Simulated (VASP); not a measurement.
**TaAgO3 in VASP 6.6.1, single-point calculation**

INCAR

```
SIGMA = 0.02
GGA = PE
IBRION = -1
NELM = 120
LWAVE = .FALSE.
PREC = Accurate
NBANDS = 28
ENCUT = 520
EDIFF = 1E-7
MAGMOM = -1 1 -1 1 1
LASPH = .TRUE.
ISPIN = 2
LCHARG = .FALSE.
LREAL = .FALSE.
NSW = 0
ISIF = 2
ISMEAR = -1
```

KPOINTS

```
KPOINTS created by Atomic Simulation Environment
0
Gamma
6 6 6
0 0 0
```

POSCAR

```
Ta Ag O
 1.0000000000000000
     3.9576878905999999    0.0000000000000000    0.0000000000000000
     0.0000000000000000    3.9576878905999999    0.0000000000000000
     0.0000000000000000    0.0000000000000000    3.7950269183000001
 Ta  Ag  O
   1   1   3
Cartesian
  0.0000000000000000  0.0000000000000000  0.0000000000000000
  1.9788439452999997  1.9788439452999997  1.8975134591499998
  0.0000000000000000  0.0000000000000000  1.8975134591499998
  0.0000000000000000  1.9788439452999997  0.0000000000000000
  1.9788439452999997  0.0000000000000000  0.0000000000000000
```

The recommended PBE PAW datasets give the neutral cell 40 valence electrons.

Command

```
mpirun -np 1 vasp_std
```

OSZICAR

```
N       E                     dE             d eps       ncg     rms          rms(c)
DAV:   1     0.330207260073E+03    0.33021E+03   -0.21704E+04  4480   0.143E+03
DAV:   2    -0.255182207690E+02   -0.35573E+03   -0.34316E+03  5156   0.390E+02
DAV:   3    -0.457164196774E+02   -0.20198E+02   -0.20038E+02  5320   0.949E+01
DAV:   4    -0.459035784077E+02   -0.18716E+00   -0.18702E+00  5012   0.975E+00
DAV:   5    -0.459052194993E+02   -0.16411E-02   -0.16410E-02  5236   0.883E-01    0.399E+01
DAV:   6    -0.391293124576E+02    0.67759E+01   -0.31195E+01  4716   0.432E+01    0.149E+01
DAV:   7    -0.390354675045E+02    0.93845E-01   -0.16860E+00  4708   0.109E+01    0.105E+01
DAV:   8    -0.389781829757E+02    0.57285E-01   -0.30630E-01  4936   0.450E+00    0.296E+00
DAV:   9    -0.389750682831E+02    0.31147E-02   -0.20892E-02  4992   0.112E+00    0.734E-01
DAV:  10    -0.389736593035E+02    0.14090E-02   -0.54890E-03  4960   0.532E-01    0.186E-01
DAV:  11    -0.389734700989E+02    0.18920E-03   -0.19791E-03  4996   0.377E-01    0.136E-01
DAV:  12    -0.389734857096E+02   -0.15611E-04   -0.15296E-04  4868   0.102E-01    0.310E-02
DAV:  13    -0.389734895226E+02   -0.38129E-05   -0.14050E-05  5196   0.276E-02    0.195E-02
DAV:  14    -0.389734932077E+02   -0.36851E-05   -0.40415E-06  4788   0.165E-02    0.872E-03
DAV:  15    -0.389734941578E+02   -0.95013E-06   -0.14485E-06  4920   0.954E-03    0.165E-03
DAV:  16    -0.389734941473E+02    0.10500E-07   -0.77750E-08  2908   0.218E-03
   1 F= -.38973494E+02 E0= -.38973494E+02  d E =-.815605E-13  mag=     0.0000
```

It converged. Results: pressure 17.8 GPa; magnetic moment of the cell 0.00 μB.

On sound settings PBE gives a gap of 1.74 eV on its mesh and a pressure of 17.8 GPa for the intended cell.

The run took about 92 s on one core of a shared host (Intel Xeon Platinum 8488C) and held 0.26 GiB at most.
